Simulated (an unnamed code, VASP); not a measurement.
# Cross-check of Cu3AsSe4 between VASP and the unnamed code, part 2 of 2

Wanted: the spread between two codes on one cell, functional and k mesh. The two relaxations start from unlike cells of this crystal (the structure described is the unnamed code's start), so only their ends are compared.

VASP 6.6.1 and the unnamed code.

So far: The starting structure; the unnamed code: relaxation of cell and atoms, PBEsol.

## Step 3: VASP: relaxation of cell and atoms, PBEsol

Level of this step: PBEsol, no spin polarisation; plane waves and PAW (Cu, As, Se) (VASP).

Its own start cell and the same functional, mesh and smearing now go to VASP, with its own data sets.

Lines of VASP's logs that name or quote its potential files are left out.

Contents of INCAR:

```
SYSTEM = Cu3AsSe4
PREC = Accurate
ENCUT = 600
EDIFF = 1E-07
NELM = 120
ISMEAR = 0
SIGMA = 0.1
LREAL = .FALSE.
ALGO = Normal
GGA = PS
NBANDS = 39
LASPH = .TRUE.
LORBIT = 11
LWAVE = .FALSE.
LCHARG = .FALSE.
ISIF = 3
IBRION = 2
NSW = 80
EDIFFG = -0.005
GGA_COMPAT = .FALSE.
NELMIN = 4
KPAR = 2
```

Contents of POSCAR:

```
Cu3AsSe4
1.0
   -2.7716601586      2.7716601586      5.4865377622
    2.7716601586     -2.7716601586      5.4865377622
    2.7716601586      2.7716601586     -5.4865377622
Cu As Se
3 1 4
Direct
    0.2499999548      0.7499999548      0.5000000000
    0.7499999548      0.2499999548      0.5000000000
    0.5000000000      0.5000000000      0.0000000000
    0.0000000000      0.0000000000      0.0000000000
    0.8728038425      0.3877244894      0.0000000000
    0.1271960670      0.1271960670      0.5149206469
    0.3877244894      0.8728038425      0.0000000000
    0.6122754201      0.6122754201      0.4850793531
```

Contents of KPOINTS:

```
Automatic mesh
0
Gamma
6 6 6
0 0 0
```

The projector-augmented-wave data sets are Cu, As and Se (PBE family, release 64).

The run is started by

```
$ mpirun -np 2 vasp_std
```

Numbers of over 12 decimals in the logs are rounded to 6 here.

What it wrote:

```text
[banner, memory and clock lines left out]
running    2 mpi-ranks, on    1 nodes
 distrk:  each k-point on    1 cores,    2 groups
 distr:  one band on    1 cores,    1 groups

 POSCAR found type information on POSCAR CuAsSe
 POSCAR found :  3 types and       8 ions
|                                                                             |
|               ----> ADVICE to this user running VASP <----                  |
|                                                                             |
|     You enforced a specific xc type in the INCAR file but a different       |
|     [... a line on the potential file left out ...]
|     I HOPE YOU KNOW WHAT YOU ARE DOING!                                     |
|                                                                             |

 LDA part: xc-table for (Slater+PW92), standard interpolation
 POSCAR, INCAR and KPOINTS ok, starting setup
 FFT: planning ... GRIDC
 FFT: planning ... GRID_SOFT
 FFT: planning ... GRID
 WAVECAR not read
 entering main loop
       N       E                     dE             d eps       ncg     rms          rms(c)
DAV:   1     0.557164680095E+03    0.55716E+03   -0.28239E+04  2340   0.197E+03
DAV:   2     0.410913669480E+02   -0.51607E+03   -0.49834E+03  2354   0.415E+02
DAV:   3    -0.332380339780E+02   -0.74329E+02   -0.71355E+02  3424   0.176E+02
DAV:   4    -0.378741305929E+02   -0.46361E+01   -0.45852E+01  3520   0.448E+01
DAV:   5    -0.379515097912E+02   -0.77379E-01   -0.77291E-01  3420   0.609E+00    0.178E+01
DAV:   6    -0.401706557812E+02   -0.22191E+01   -0.79581E+01  3214   0.173E+02    0.145E+01
DAV:   7    -0.344243440879E+02    0.57463E+01   -0.18534E+01  2994   0.111E+02    0.483E+00
DAV:   8    -0.346637346445E+02   -0.23939E+00   -0.75123E+00  3856   0.394E+01    0.397E+00
DAV:   9    -0.344962397811E+02    0.16749E+00   -0.12259E+00  3566   0.238E+01    0.956E-01
DAV:  10    -0.344955881625E+02    0.65162E-03   -0.14517E-01  3416   0.116E+01    0.515E-01
DAV:  11    -0.344982180281E+02   -0.26299E-02   -0.25693E-02  3666   0.397E+00    0.511E-01
DAV:  12    -0.344938800452E+02    0.43380E-02   -0.13576E-02  3908   0.290E+00    0.746E-02
DAV:  13    -0.344942051539E+02   -0.32511E-03   -0.35067E-03  3619   0.519E-01    0.506E-02
DAV:  14    -0.344941697119E+02    0.35442E-04   -0.85318E-05  3849   0.158E-01    0.273E-02
DAV:  15    -0.344941659023E+02    0.38096E-05   -0.10163E-04  3961   0.188E-01    0.641E-03
DAV:  16    -0.344941667173E+02   -0.81500E-06   -0.18823E-05  3663   0.500E-02    0.432E-03
DAV:  17    -0.344941666328E+02    0.84478E-07   -0.18182E-06  3544   0.210E-02    0.109E-03
DAV:  18    -0.344941666435E+02   -0.10660E-07   -0.19028E-07  1885   0.390E-03
   1 F= -.34494167E+02 E0= -.34485657E+02  d E =-.344942E+02
 curvature:   0.00 expect dE= 0.000E+00 dE for cont linesearch  0.000E+00
 trial: gam= 0.00000 g(F)=  0.224E-06 g(S)=  0.318E-04 ort = 0.000E+00 (trialstep = 0.100E+01)
 search vector abs. value=  0.320E-04
 bond charge predicted
       N       E                     dE             d eps       ncg     rms          rms(c)
DAV:   1    -0.344946255465E+02   -0.45891E-03   -0.74927E-03  2965   0.145E+00    0.180E-01
DAV:   2    -0.344946441140E+02   -0.18567E-04   -0.64302E-03  2954   0.187E+00    0.140E-01
DAV:   3    -0.344941832019E+02    0.46091E-03   -0.19899E-03  2964   0.112E+00    0.342E-02
DAV:   4    -0.344941693683E+02    0.13834E-04   -0.13375E-04  3613   0.144E-01    0.198E-02
DAV:   5    -0.344941649574E+02    0.44109E-05   -0.15418E-05  3612   0.140E-01    0.117E-02
DAV:   6    -0.344941635966E+02    0.13608E-05   -0.98193E-06  3932   0.620E-02    0.446E-03
DAV:   7    -0.344941633297E+02    0.26692E-06   -0.19814E-06  3253   0.111E-02    0.145E-03
DAV:   8    -0.344941633114E+02    0.18288E-07   -0.62692E-08  1541   0.390E-03
   2 F= -.34494163E+02 E0= -.34485642E+02  d E =0.333203E-05
 trial-energy change:    0.000003  1 .order   -0.000001   -0.000032    0.000031
 step:   0.4171(harm=  0.5116)  dis= 0.00001  next Energy=   -34.494173 (dE=-0.639E-05)
 bond charge predicted
       N       E                     dE             d eps       ncg     rms          rms(c)
DAV:   1    -0.344943262021E+02   -0.16287E-03   -0.25628E-03  2958   0.844E-01    0.106E-01
DAV:   2    -0.344943363460E+02   -0.10144E-04   -0.22212E-03  2946   0.110E+00    0.824E-02
DAV:   3    -0.344941757568E+02    0.16059E-03   -0.68580E-04  2964   0.660E-01    0.198E-02
DAV:   4    -0.344941719456E+02    0.38112E-05   -0.46859E-05  3451   0.734E-02    0.115E-02
DAV:   5    -0.344941704347E+02    0.15109E-05   -0.54214E-06  3629   0.789E-02    0.669E-03
DAV:   6    -0.344941700618E+02    0.37292E-06   -0.32705E-06  3889   0.372E-02    0.272E-03
DAV:   7    -0.344941700505E+02    0.11206E-07   -0.65929E-07  2716   0.744E-03
   3 F= -.34494170E+02 E0= -.34485656E+02  d E =-.340709E-05
 curvature:  -0.25 expect dE=-0.102E-05 dE for cont linesearch -0.580E-06
 trial: gam=-0.14187 g(F)=  0.150E-06 g(S)=  0.399E-05 ort = 0.869E-05 (trialstep = 0.883E+00)
 search vector abs. value=  0.232E-05
 reached required accuracy - stopping structural energy minimisation
```

From OUTCAR (step 3):

```text
ion  position               nearest neighbor table
   1  0.250  0.750  0.500-   8 2.36   6 2.36   7 2.36   5 2.36
   2  0.750  0.250  0.500-   8 2.36   6 2.36   5 2.36   7 2.36
   3  0.500  0.500  0.000-   5 2.38   7 2.38   6 2.38   8 2.38
   4  0.000  0.000  0.000-   5 2.47   7 2.47   6 2.47   8 2.47
   5  0.873  0.388  0.000-   1 2.36   2 2.36   3 2.38   4 2.47
   6  0.127  0.127  0.515-   1 2.36   2 2.36   3 2.38   4 2.47
   7  0.388  0.873  0.000-   2 2.36   1 2.36   3 2.38   4 2.47
   8  0.612  0.612  0.485-   1 2.36   2 2.36   3 2.38   4 2.47

  LATTYP: Found a body centered tetragonal cell.
 ALAT       =     5.5433203172
 C/A-ratio  =     1.9795131612

 Subroutine GETGRP returns: Found  8 space group operations
 (whereof  8 operations were pure point group operations)

The static configuration has the point symmetry D_2d.

 Found     30 irreducible k-points:

   k-points           NKPTS =     30   k-points in BZ     NKDIM =     30   number of bands    NBANDS=     39

   dimension x,y,z NGX =    54 NGY =   54 NGZ =   54
   dimension x,y,z NGXF=   108 NGYF=  108 NGZF=  108

   ENCUT  =  600.0 eV  44.10 Ry    6.64 a.u.  13.47 13.47 13.47*2*pi/ulx,y,z

   NELECT =      62.0000    total number of electrons

 k-points in reciprocal lattice and weights: Automatic mesh
   0.00000000  0.00000000  0.00000000       0.005
   0.16666667 -0.00000000  0.00000000       0.037
   0.33333333  0.00000000  0.00000000       0.037
   0.50000000 -0.00000000  0.00000000       0.019
   0.16666667  0.16666667  0.00000000       0.037
   0.33333333  0.16666667  0.00000000       0.074
   0.50000000  0.16666667  0.00000000       0.074
  -0.33333333  0.16666667 -0.00000000       0.074
  -0.16666667  0.16666667  0.00000000       0.019
[...]
-0.33333333 -0.33333333  0.33333333       0.009
   0.50000000  0.50000000  0.50000000       0.005

 average (electrostatic) potential at core
       1 -66.7614       2 -66.7614       3 -66.7623       4 -51.8696       5 -54.6331
       6 -54.6331       7 -54.6331       8 -54.6331

 E-fermi :   4.0014

 k-point     1 :       0.0000    0.0000    0.0000
  band No.  band energies     occupation
    ...
     25       1.9389      2.00000
     26       2.0432      2.00000
     27       2.0432      2.00000
     28       2.2990      2.00000
     29       3.4935      2.00000
     30       4.2886      0.00005
     31       4.2886      0.00005
     32       4.3083      0.00001
     33       5.0431      0.00000
     34       6.3015      0.00000
    ...

 k-point     2 :       0.1667   -0.0000    0.0000
  band No.  band energies     occupation
    ...
     26       1.9936      2.00000
     27       2.0958      2.00000
     28       2.5098      2.00000
     29       3.0808      2.00000
     30       3.9142      1.78249
     31       4.0970      0.17656
     32       4.4598      0.00000
     33       5.4182      0.00000
     34       6.1507      0.00000
     35       6.3180      0.00000
    ...

 k-point     3 :       0.3333    0.0000    0.0000
  band No.  band energies     occupation
    ...
     27       2.3688      2.00000
     28       2.6784      2.00000
     29       2.7979      2.00000
     30       3.2195      2.00000
     31       3.6974      1.99998
     32       4.6171      0.00000
     33       5.9272      0.00000
     34       6.0158      0.00000
     35       6.5060      0.00000
     36       8.2829      0.00000
    ...

  Total        0.0163828      0.0163828     -0.0111878      0.0000000      0.0000000      0.0000000
  in kB        0.1556441      0.1556441     -0.1062891      0.0000000      0.0000000      0.0000000
  external PRESSURE =       0.0683330 kB  Pullay stress =       0.0000000 kB

  energy-cutoff  :      600.00
  volume of cell :      168.64
      direct lattice vectors                 reciprocal lattice vectors
    -2.772005638  2.772005638  5.486801058     0.000000000  0.180374814  0.091127780
     2.772005638 -2.772005638  5.486801058     0.180374814  0.000000000  0.091127780
     2.772005638  2.772005638 -5.486801058     0.180374814  0.180374814  0.000000000

 POSITION                                       TOTAL-FORCE (eV/Angst)
 -----------------------------------------------------------------------------------
      2.77201     -0.00000      2.74340        -0.000000      0.000000      0.000000
     -0.00000      2.77201      2.74340         0.000000     -0.000000      0.000000
      0.00000      0.00000      5.48680        -0.000000     -0.000000     -0.000000
      0.00000      0.00000     -0.00000         0.000000      0.000000      0.000000
     -1.34466      1.34466      6.91626        -0.000606      0.000606     -0.000206
      1.42735      1.42735     -1.42946        -0.000606     -0.000606      0.000206
      1.34466     -1.34466      6.91626         0.000606     -0.000606     -0.000206
      1.34466      1.34466      4.05734         0.000606      0.000606      0.000206
 -----------------------------------------------------------------------------------
    total drift:                                0.000002      0.000002      0.000916

  FREE ENERGIE OF THE ION-ELECTRON SYSTEM (eV)
  ---------------------------------------------------
  free  energy   TOTEN  =       -34.4941700505 eV

  energy  without entropy=      -34.4771415784  energy(sigma->0) =      -34.48565581

 reached required accuracy - stopping structural energy minimisation

 total charge
# of ion       s       p       d       tot
------------------------------------------
    1        0.413   0.401   9.213  10.027
    2        0.413   0.401   9.213  10.027
    3        0.407   0.378   9.214   9.999
    4        1.306   1.273   0.072   2.651
    5        1.462   2.311   0.063   3.836
    6        1.462   2.311   0.063   3.836
    7        1.462   2.311   0.063   3.836
    8        1.462   2.311   0.063   3.836
--------------------------------------------------
tot          8.386  11.698  27.965  48.049

[... 3 further parts left out ...]
```

This run has no spin polarisation, so a moment on Cu, if there is one, isn't seen. The run keeps the 8 symmetry operations of its start, so it cannot find a distortion of lower symmetry.

## Step 4: Differences

Known differences besides the potentials themselves: the data sets hold 136 valence electrons in the unnamed code (on its default PAW (the set named soft_2) files) and 62 in VASP; the cutoff is 420 eV in the unnamed code and 600 eV in VASP; the unnamed code makes its cores anew for this functional, VASP keeps those of its PBE data sets; the unnamed code adds a Pulay correction to the stress that steers its cell, VASP none. Total energies have different zeros and are not compared.

Compared:

```csv
quantity,unnamed code,VASP,difference
volume (Å³),167.93,168.64,-0.42 %
"edge a after relaxation, in the typed setting (Å)",6.731,6.743,-0.18 %
```

## Step 5: Outcome

```
difference in volume (relaxation of cell and atoms, PBEsol) : -0.42 %
```

The difference in volume is -0.42 % (relaxation of cell and atoms, PBEsol), within the 1.2 % picked in this series as the mark of a large difference, as far as the stopping tolerances let one tell. The data sets hold unlike numbers of valence electrons (136 in the unnamed code and 62 in VASP), so part of the differences may come from the potentials. 1 further pair of this series is not shown here. How closely two codes agree says nothing of how well the functional describes the real material.

[Lines on the potential files, build, host, timing and source positions are cut from VASP's logs without a mark.]

[Logs are printed without paths, hosts, clocks, repeated set-up lines and the standing remarks that a program may print on its own settings, such as how far it seeks lower states.]

[Hosts, paths, dates, database ids (printed as entryN), source tags and the programs' standing remarks are cut or masked in the printed files.]

[VASP runs that did not converge can be left out without a line of their own.]
